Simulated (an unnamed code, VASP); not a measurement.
# BaLiF3 (Pm-3m): VASP beside the unnamed code

Aim: how closely do two programs agree when they are given the same cell, functional and k mesh? The cell is taken from a series of runs on this material, whose earlier steps may have relaxed, scaled, displaced or heated it; both programs get it as it stands.

Program: the unnamed code. Level of theory: plane waves, with VASP 6.6.1 beside it; PBE0 form with 15 % exact exchange. Results are calculated unless marked as measured.

### Step 1. Set-up

The structure is cubic, space group Pm-3m (No. 221). Conventional cell: a = 3.959 Å, b = 3.959 Å, c = 3.959 Å, α = 90.00°, β = 90.00°, γ = 90.00°. Nearest to Ba lie 12 F at 2.80 Å. Nearest to Li lie 6 F at 1.98 Å. F has 2 Li at 1.98 Å and 4 Ba at 2.80 Å nearest. Farther neighbours and most contacts between anions are not listed.

Coordinates:

```cif
data_structure
_symmetry_space_group_name_H-M 'P 1'
_symmetry_Int_Tables_number 1
_cell_length_a 3.9585
_cell_length_b 3.9585
_cell_length_c 3.9585
_cell_angle_alpha 90.000
_cell_angle_beta 90.000
_cell_angle_gamma 90.000
_cell_volume 62.03
loop_
_atom_site_label
_atom_site_type_symbol
_atom_site_fract_x
_atom_site_fract_y
_atom_site_fract_z
_atom_site_occupancy
Ba1 Ba 0.00000 0.00000 0.00000 1
Li2 Li 0.50000 0.50000 0.50000 1
F3 F 0.00000 0.50000 0.50000 1
F4 F 0.50000 0.50000 0.00000 1
F5 F 0.50000 0.00000 0.50000 1
```

### Step 2. VASP: single point, PBE0 form with 15 % exact exchange

A single point takes one fixed geometry, so differences don't come from the geometry; what else differs is listed under the comparison.

Lines of VASP's logs that name or quote its potential files are left out.

The run reads the wave functions of an earlier VASP run, which isn't shown here.

The input, INCAR:

```
SYSTEM = BaLiF3
PREC = Accurate
ENCUT = 650
EDIFF = 1E-06
NELM = 100
ISMEAR = 0
SIGMA = 0.01
LREAL = .FALSE.
ALGO = Normal
LHFCALC = .TRUE.
AEXX = 0.15
GGA = PE
LASPH = .TRUE.
NBANDS = 23
PRECFOCK = Fast
LORBIT = 11
LWAVE = .FALSE.
LCHARG = .FALSE.
ISIF = 2
```

The input, POSCAR:

```
BaLiF3
1.0
    3.9585337200      0.0000000000      0.0000000000
    0.0000000000      3.9585337200      0.0000000000
    0.0000000000      0.0000000000      3.9585337200
Ba Li F
1 1 3
Direct
    0.0000000000      0.0000000000      0.0000000000
    0.5000000000      0.5000000000      0.5000000000
    0.0000000000      0.5000000000      0.5000000000
    0.5000000000      0.5000000000      0.0000000000
    0.5000000000      0.0000000000      0.5000000000
```

The input, KPOINTS:

```
Automatic mesh
0
Gamma
2 2 2
0 0 0
```

Potentials, in the order of the species: Ba_sv, Li_sv and F (PBE family, release 64).

Run with:

```console
> export OMP_NUM_THREADS=3
> mpirun -np 1 vasp_std
```

Numbers of over 12 decimals in the logs are rounded to 6 here.

Log:

```text
[banner, memory and clock lines left out]
running    1 mpi-ranks, on    1 nodes
 distrk:  each k-point on    1 cores,    1 groups
 distr:  one band on    1 cores,    1 groups
 Offloading initialized ...    1 GPUs detected
 POSCAR found type information on POSCAR BaLiF
 POSCAR found :  3 types and       5 ions
 LDA part: xc-table for (Slater+PW92), standard interpolation
 found WAVECAR, reading the header
 POSCAR, INCAR and KPOINTS ok, starting setup
 FFT: planning ... GRIDC
 FFT: planning ... GRID_SOFT
 FFT: planning ... GRID
 reading WAVECAR
 the WAVECAR file was read successfully
 initial charge from wavefunction
 entering main loop
       N       E                     dE             d eps       ncg     rms          rms(c)
DAV:   1    -0.304754865057E+02   -0.30475E+02   -0.17815E-01   214   0.446E+00    0.378E-01
DAV:   2    -0.304745393856E+02    0.94712E-03   -0.25570E-02   235   0.111E+00    0.220E-01
DAV:   3    -0.304737012647E+02    0.83812E-03   -0.23610E-03   241   0.362E-01    0.158E-01
DAV:   4    -0.304734997666E+02    0.20150E-03   -0.21351E-04   258   0.111E-01    0.924E-02
DAV:   5    -0.304734197641E+02    0.80002E-04   -0.71005E-05   241   0.747E-02    0.487E-02
DAV:   6    -0.304733964358E+02    0.23328E-04   -0.18423E-05   290   0.367E-02    0.278E-02
DAV:   7    -0.304733894371E+02    0.69987E-05   -0.42793E-06   233   0.196E-02    0.167E-02
DAV:   8    -0.304733876803E+02    0.17568E-05   -0.17616E-06   186   0.120E-02    0.100E-02
DAV:   9    -0.304733874175E+02    0.26280E-06   -0.58449E-07   141   0.783E-03
   1 F= -.30473387E+02 E0= -.30473387E+02  d E =-.988624E-97
```

Hardware: 1 × NVIDIA H100 80GB HBM3 (shared with other runs) with 1 MPI rank × 3 threads of AMD EPYC 7R13 (Zen 3), shared host.

OUTCAR, selected parts (step 2):

```text
ion  position               nearest neighbor table
   1  0.000  0.000  0.000-   3 2.80   4 2.80   5 2.80   3 2.80   5 2.80   3 2.80   4 2.80   3 2.80
                             4 2.80   5 2.80   5 2.80   4 2.80   2 3.43   2 3.43   2 3.43   2 3.43
   2  0.500  0.500  0.500-   3 1.98   4 1.98   5 1.98   4 1.98   5 1.98   3 1.98   1 3.43   1 3.43
                             1 3.43   1 3.43   1 3.43   1 3.43   1 3.43   1 3.43
   3  0.000  0.500  0.500-   2 1.98   2 1.98   1 2.80   1 2.80   1 2.80   1 2.80
   4  0.500  0.500  0.000-   2 1.98   2 1.98   1 2.80   1 2.80   1 2.80   1 2.80
   5  0.500  0.000  0.500-   2 1.98   2 1.98   1 2.80   1 2.80   1 2.80   1 2.80

  LATTYP: Found a simple cubic cell.
 ALAT       =     3.9585337200

 Subroutine GETGRP returns: Found 48 space group operations
 (whereof 48 operations were pure point group operations)

The static configuration has the point symmetry O_h .

 Found      4 irreducible k-points:

   k-points           NKPTS =      4   k-points in BZ     NKDIM =      8   number of bands    NBANDS=     23

   dimension x,y,z NGX =    36 NGY =   36 NGZ =   36
   dimension x,y,z NGXF=    72 NGYF=   72 NGZF=   72

   ENCUT  =  650.0 eV  47.77 Ry    6.91 a.u.   8.23  8.23  8.23*2*pi/ulx,y,z

   NELECT =      34.0000    total number of electrons

 k-points in reciprocal lattice and weights: Automatic mesh
   0.00000000  0.00000000  0.00000000       0.125
   0.50000000  0.00000000  0.00000000       0.375
   0.50000000  0.50000000  0.00000000       0.375
   0.50000000  0.50000000  0.50000000       0.125

  exchange ACFDT corr.  =         0.00000000  see jH, gK, PRB 81, 115126

 average (electrostatic) potential at core
       1 -33.4957       2 -56.5811       3 -71.5844       4 -71.5844       5 -71.5844

 E-fermi :  -1.4304

 k-point     1 :       0.0000    0.0000    0.0000
  band No.  band energies     occupation
    ...
     13      -2.4627      2.00000
     14      -2.4627      2.00000
     15      -1.5778      2.00000
     16      -1.5778      2.00000
     17      -1.5778      2.00000
     18       6.7977      0.00000
     19       6.7977      0.00000
     20       8.5810      0.00000
     21      10.1950      0.00000
     22      10.1950      0.00000
    ...

 k-point     2 :       0.5000    0.0000    0.0000
  band No.  band energies     occupation
    ...
     13      -2.7281      2.00000
     14      -2.3771      2.00000
     15      -2.3771      2.00000
     16      -2.0897      2.00000
     17      -2.0897      2.00000
     18       8.3030      0.00000
     19       8.9446      0.00000
     20      10.6382      0.00000
     21      11.1931      0.00000
     22      11.1931      0.00000
    ...

 k-point     3 :       0.5000    0.5000    0.0000
  band No.  band energies     occupation
    ...
     13      -3.0209      2.00000
     14      -2.1899      2.00000
     15      -2.1899      2.00000
     16      -1.8369      2.00000
     17      -1.7870      2.00000
     18       9.1887      0.00000
     19       9.4849      0.00000
     20      11.2022      0.00000
     21      11.2022      0.00000
     22      12.8351      0.00000
    ...

  Total        1.4289956      1.4289956      1.4289956     -0.0000000     -0.0000000      0.0000000
  in kB       36.9095224     36.9095224     36.9095224     -0.0000000     -0.0000000      0.0000000
  external PRESSURE =      36.9095224 kB  Pullay stress =       0.0000000 kB

  energy-cutoff  :      650.00
  volume of cell :       62.03
      direct lattice vectors                 reciprocal lattice vectors
     3.958533720  0.000000000  0.000000000     0.252618790  0.000000000  0.000000000
     0.000000000  3.958533720  0.000000000     0.000000000  0.252618790  0.000000000
     0.000000000  0.000000000  3.958533720     0.000000000  0.000000000  0.252618790

 POSITION                                       TOTAL-FORCE (eV/Angst)
 -----------------------------------------------------------------------------------
      0.00000      0.00000      0.00000         0.000000      0.000000      0.000000
      1.97927      1.97927      1.97927         0.000000      0.000000      0.000000
      0.00000      1.97927      1.97927         0.000000      0.000000      0.000000
      1.97927      1.97927      0.00000         0.000000      0.000000      0.000000
      1.97927      0.00000      1.97927         0.000000      0.000000      0.000000
 -----------------------------------------------------------------------------------
    total drift:                               -0.000004     -0.000014      0.000018

  FREE ENERGIE OF THE ION-ELECTRON SYSTEM (eV)
  ---------------------------------------------------
  free  energy   TOTEN  =       -30.4733874175 eV

  energy  without entropy=      -30.4733874175  energy(sigma->0) =      -30.47338742

 total charge
# of ion       s       p       d       tot
------------------------------------------
    1        1.995   5.657   0.200   7.851
    2        2.019   0.054   0.000   2.073
    3        1.733   4.412   0.000   6.145
    4        1.733   4.412   0.000   6.145
    5        1.733   4.412   0.000   6.145
--------------------------------------------------
tot          9.214  18.946   0.200  28.360

[... 1 further part left out ...]
```

Harder data sets than Ba_sv exist (the GW ones), and pressures, volumes and forces can shift noticeably with them.

### Step 3. The unnamed code: single point, PBE0 form with 15 % exact exchange

The unnamed code runs on its PAW soft_1 files.

The same cell, functional and mesh now go to the unnamed code.

The input, input.yaml:

```yaml
crystal:
  lattice:
    - [3.95853372, 0.0, 0.0]
    - [0.0, 3.95853372, 0.0]
    - [0.0, 0.0, 3.95853372]
  atoms:
    - { symbol: Ba, position: [0.0, 0.0, 0.0] }
    - { symbol: Li, position: [0.5, 0.5, 0.5] }
    - { symbol: F, position: [0.0, 0.5, 0.5] }
    - { symbol: F, position: [0.5, 0.5, 0.0] }
    - { symbol: F, position: [0.5, 0.0, 0.5] }
basis:
  ecutwfc: 420.0
  ecutrho_ratio: 4
  xc_grid: 2
  fft_grid_basis: typed
  precision: f64
kpoints:
  mp_grid: { grid: [2, 2, 2] }
  band_path: { path: [VBM, CBM], npoints: 1 }
hamiltonian:
  xc: { preset: pbe0, exx: 0.15 }
  pseudopotentials:
    kind: paw
    paw:
      folder: soft_1
      Li: "soft_1/Li.paw"
      F: "soft_1/F.paw"
      Ba: "soft_1/Ba.paw"
scf:
  max_iter: 100
  occupations: { method: fixed }
output:
  forces: true
checkpoint:
  write: "../host.hyb2.run"
  compress: false
  write_wavefunctions: true
  write_every: 100000
```

Run with:

```console
> dft run input.yaml --threads 4 --pin off --max-ram 9420MiB --backend cpu --events-out ev --progress --plain --runs-dir out
```

Log:

```text
Engine: dft, aarch64-unknown-linux-gnu
Pseudopotentials: kind: paw
Pseudopotential: Ba, paw, valence charge 10, recommended cutoff 420 eV (normal), soft_1/Ba.paw
Pseudopotential: Li, paw, valence charge 3, recommended cutoff 420 eV (normal), soft_1/Li.paw
Pseudopotential: F, paw, valence charge 7, recommended cutoff 420 eV (normal), soft_1/F.paw
Functional definition: unnamed
  parameter a_1 = 0.15
  exchange = (1 - a_1)*pbe_x + a_1*exact_x
  correlation = pbe_c
davidson cushion auto → on  (no smearing: the cushion is to keep the highest requested band from converging to the state above it; pin scf.eigensolver.cushion to override)
Crystal: 5 atoms, lattice volume = 62.030 Å³
Basis set: ecut = 420 eV, 1213 PW (Γ), exchange–correlation on 54×54×54 points (8 copies of the dense FFT grid, shifted against one another)
Bands: 22, of which v1, the nominal top of the filled ones, is band 17 counted from 1 (16 counted from 0)
Symmetry: 48 space group operations
Space group: Pm-3m (ITA 221), of the structure as read, at distance tolerance 4.0e-5 Å
k-points: 4 of 8
Non-local potential: Ba, projectors of the file, l = 0: 3, l = 1: 2, l = 2: 2, l = 3: 2
Non-local potential: Li, projectors of the file, l = 0: 3, l = 1: 2, l = 2: 1
Non-local potential: F, projectors of the file, l = 0: 2, l = 1: 2, l = 2: 1
PAW form: soft (Blöchl's): semilocal exchange-correlation on the pseudo side does not see the compensation charge
PAW frozen core: Ba, regenerated for the run's functional, and the local potential with it (the file was generated under x = pbe(κ = 0.804, μ = 0.219515), c = pbe(β = 0.066725))
PAW frozen core: F, regenerated for the run's functional, and the local potential with it (the file was generated under x = pbe(κ = 0.804, μ = 0.219515), c = pbe(β = 0.066725))
PAW one-centre angular grid: Ba, 194 points (default); XC on 64 Gauss nodes
PAW one-centre angular grid: Li, 110 points (default); XC on 96 Gauss nodes
PAW one-centre angular grid: F, 110 points (default); XC on 64 Gauss nodes
Initial density: superposition of atomic densities (chi_scale 0.1, normalization cell, long waves kept (reshape's long-wave potential 0.00 eV rms))
Initial wavefunctions: pseudopotential atomic-orbital guess
Functional: x = pbe(κ = 0.804, μ = 0.219515), c = pbe(β = 0.066725), warm-up for x = 0.85 pbe(κ = 0.804, μ = 0.219515) + 0.15 exact, c = pbe(β = 0.066725)
SCF iter   1: F=—  HF=-8590.777440 eV  |F-HF|=—  |Δ(HF+E_count)|=         —  Δρ=1.20e-1  dr2=7.99e0  ethr=1.00e-1  ⟨swp⟩=6.5  Hψ=309  notcnv=0
preconditioner: auto → none  [insulator: Δε(μ)=3.731 eV  Ē_g=14.171 eV  n_scr=18 (ndim 8)  ℏωp=25.8 eV  f_vac=0.000]
SCF iter   2: F=—  HF=-8589.146942 eV  |F-HF|=—  |Δ(HF+E_count)|=    1.63e0  Δρ=8.41e-2  dr2=2.55e0  ethr=2.35e-2  ⟨swp⟩=4.0  Hψ=263  notcnv=0  defer=1
iter 3 solved again at ethr=2.85e-4 eV; its pass at ethr=7.49e-3 eV (dr2=9.70e-2 eV) is discarded
SCF iter   3: F=—  HF=-8588.481251 eV  |F-HF|=—  |Δ(HF+E_count)|=   6.66e-1  Δρ=1.44e-2  dr2=9.36e-2  ethr=2.85e-4  ⟨swp⟩=4.2  Hψ=452  notcnv=0  defer=3
SCF iter   4: F=-8588.526465 eV  HF=-8588.523423 eV  |F-HF|=3.04e-3  |Δ(HF+E_count)|=   4.22e-2  Δρ=3.33e-3  dr2=3.14e-3  ethr=2.75e-4  ⟨swp⟩=5.5  Hψ=251  notcnv=0  defer=2
SCF 1 stopped early in 4 iterations: F = -8588.526465 eV  dr2 = 3.14e-3
  greatest PAW one-centre occupation: 1.000 electrons in one spin orbital (limit 2), on the Li atom at site 1 (counted from 0), in its partial waves of l = 0
Initial density: handed on by an earlier stage of this run
Initial wavefunctions: those handed on with the density
Functional: x = 0.85 pbe(κ = 0.804, μ = 0.219515) + 0.15 exact, c = pbe(β = 0.066725)
Frozen-core exchange: fock
SCF iter   1: F=—  HF=-8590.843021 eV  |F-HF|=—  |Δ(HF+E_count)|=         —  Δρ=5.80e-3  dr2=2.10e-2  ethr=9.24e-5  ⟨swp⟩=5.8  Hψ=333  notcnv=0
preconditioner: auto → none  [insulator: Δε(μ)=8.508 eV  Ē_g=19.319 eV  n_scr=18 (ndim 8)  ℏωp=26.7 eV  f_vac=0.000]
SCF iter   2: F=—  HF=-8590.841940 eV  |F-HF|=—  |Δ(HF+E_count)|=   1.08e-3  Δρ=2.68e-3  dr2=2.98e-3  ethr=5.62e-5  ⟨swp⟩=3.2  Hψ=220  notcnv=0  defer=1
SCF iter   3: F=—  HF=-8590.846611 eV  |F-HF|=—  |Δ(HF+E_count)|=   4.67e-3  Δρ=2.56e-4  dr2=2.86e-5  ethr=7.84e-6  ⟨swp⟩=4.2  Hψ=274  notcnv=0
SCF iter   4: F=-8590.846602 eV  HF=-8590.846611 eV  |F-HF|=8.23e-6  |Δ(HF+E_count)|=   6.43e-8  Δρ=4.69e-5  dr2=2.12e-6  ethr=7.95e-8  ⟨swp⟩=5.5  Hψ=308  notcnv=0  defer=1
SCF 2 stopped early in 4 iterations: F = -8590.846602 eV  dr2 = 2.12e-6
hybrid outer 1: dexx = +3.423e-3 eV, tail = 7.59e-6 eV
Frozen-core exchange: fock
SCF iter   1: F=—  HF=-8590.846679 eV  |F-HF|=—  |Δ(HF+E_count)|=         —  Δρ=6.70e-5  dr2=9.04e-7  ethr=1.12e-7  ⟨swp⟩=4.8  Hψ=229  notcnv=0
preconditioner: auto → none  [insulator: Δε(μ)=8.408 eV  Ē_g=19.240 eV  n_scr=18 (ndim 8)  ℏωp=26.7 eV  f_vac=0.000]
SCF iter   2: F=-8590.846679 eV  HF=-8590.846679 eV  |F-HF|=1.29e-8  |Δ(HF+E_count)|=   1.39e-7  Δρ=1.54e-5  dr2=6.53e-8  ethr=2.63e-9  ⟨swp⟩=4.2  Hψ=262  notcnv=0  defer=1
SCF 3 converged in 2 iterations: F = -8590.846679 eV  dr2 = 6.53e-8
  Residual-converged pass: ⟨swp⟩=3.0  Hψ=222  notcnv=0  max |occ|·‖R‖ = 6.5e-6 eV (tolerance 6.7e-6 eV)  dr2=6.42e-8  dr2_onsite=8.68e-9  max |Δocc| = 0.0e0
hybrid outer 2: dexx = +1.712e-7 eV, tail = 1.49e-7 eV, Δε = 1.74e-3 eV (about 2.86e-4 eV left of the loop's levels)
NSCF: frozen V_eff on 20 k-points
NSCF: frozen V_eff on 20 k-points
[...]
hybrid SCF converged: 2 outer / 6 inner (+4 warm-up), last move |dexx| = 1.71e-7 eV, tail = 1.49e-7 eV
Stability not checked: this state was not tested for a lower state beside it, because the functional holds exact exchange (a hybrid, or Hartree-Fock), whose exchange loop this test does not read (fock_operator; see scf.lower_state_search)
Free energy (F): -8590.846679 eV
Frozen-core exchange: fock
Harris-Foulkes:  -8590.846679 eV  (|F-HF|=1.29e-8)
Internal energy: -8590.846679 eV  (E = F + TS)
E sigma→0 (E₀):  -8590.846679 eV
Fermi energy:    3.989846 eV
--- Per-component energies (eV) ---
  E_band       = -189.459265
  E_kinetic    = 777.605123
  E_local      = -1942.621595  (includes V_loc(G=0)·N_el)
  E_nonlocal   = 332.711559
  E_hartree    = 708.232989
  E_xc         = -381.580953
  E_vxc        = -381.174462  (∫ρ·V_xc dr)
  E_exx        = -75.066088  (= α·E_x^exact, valence–valence)
  E_paw        = -5822.918394  (= ΣΔE_a)
  E_vpaw       = -242.326306  (= ΣTr[D̂ρ^β])
  E_aug_tail   = 0.002392  (compensation charges beyond the density's cutoff)
  E_ewald      = -2187.068998
  E_core_change = -0.142719  (= ΣΔE_core)
  E_smearing   = -0.000000  (= −TS)
  E_closure    = 0.000006  (closes the sum)
  Σ components = -8590.846679   (vs F -8590.846679, Δ=1.82e-12)
--- Forces (eV/Å), atoms counted from 1 ---
  atom   1  Ba    -0.00000000    -0.00000000    -0.00000000
  atom   2  Li    -0.00000000    -0.00000000     0.00000000
  atom   3  F      0.00000000     0.00000000    -0.00000000
  atom   4  F      0.00000000     0.00000000    -0.00000000
  atom   5  F      0.00000000    -0.00000000     0.00000000
  max |Σ_I F_I| component: 2.94e-23 eV/Å
--- Band table (eV) ---
  k-point 0: bands = [... 13 lower, 3.0683, 3.9898, 3.9898, 3.9898, 12.3984, 12.3984, 14.1652]
  k-point 1: bands = [... 13 lower, 3.1734, 3.1734, 3.4764, 3.4764, 13.9009, 14.5420, 16.2444]
  k-point 2: bands = [... 13 lower, 3.3783, 3.3783, 3.7295, 3.7819, 14.7869, 15.0873, 16.8053]
  k-point 3: bands = [... 13 lower, 3.7422, 3.8077, 3.8077, 3.8077, 13.9282, 13.9282, 13.9282]
  guard bands above this table: 2 of the run's 22 bands. The solve was not asked for them (output.publish_guard_bands: true or output.eigenvalues: true publishes all)
```

Run time: 34 s. Hardware: 4 threads of Arm Neoverse V2, shared host; peak memory 0.47 GiB.

Reading the cycles: dr2 is the Hartree energy of the density residual (eV), the measure of convergence; HF is the Harris–Foulkes estimate of the energy, which meets the free energy F at convergence.

### Step 4. Side by side

Known differences besides the potentials themselves: exact exchange at q = 0 is treated differently, which shows on coarse meshes; VASP keeps PBE cores, the unnamed code makes them for the functional; fixed occupations in the unnamed code, narrow Gaussian smearing in VASP; the cutoff is 420 eV in the unnamed code and 650 eV in VASP; VASP takes a coarser grid for exact exchange (PRECFOCK = Fast). Total energies have different zeros and are not compared.

Compared:

```csv
quantity,unnamed code,VASP,difference
gap on the k mesh (eV),8.409,8.376,+0.033
```

A gap on the mesh is an upper bound, since the band edges may lie between its points.

### Step 5. Outcome

| Property | Result |
| --- | --- |
| difference in gap on the k mesh (single point, PBE0 form with 15 % exact exchange) | 0.033 eV |

What this shows: The difference in gap on the k mesh is 0.033 eV (single point, PBE0 form with 15 % exact exchange), within the 0.08 eV picked in this series as the mark of a large difference. How closely two codes agree says nothing of how well the functional describes the real material.

[Lines on the potential files, build, host, timing and source positions are cut from VASP's logs without a mark.]

[Logs are printed without paths, hosts, clocks, repeated set-up lines and the standing remarks that a program may print on its own settings, such as how far it seeks lower states.]

[Hosts, paths, dates, database ids (printed as entryN), source tags and the programs' standing remarks are cut or masked in the printed files.]

[VASP runs that did not converge can be left out without a line of their own.]
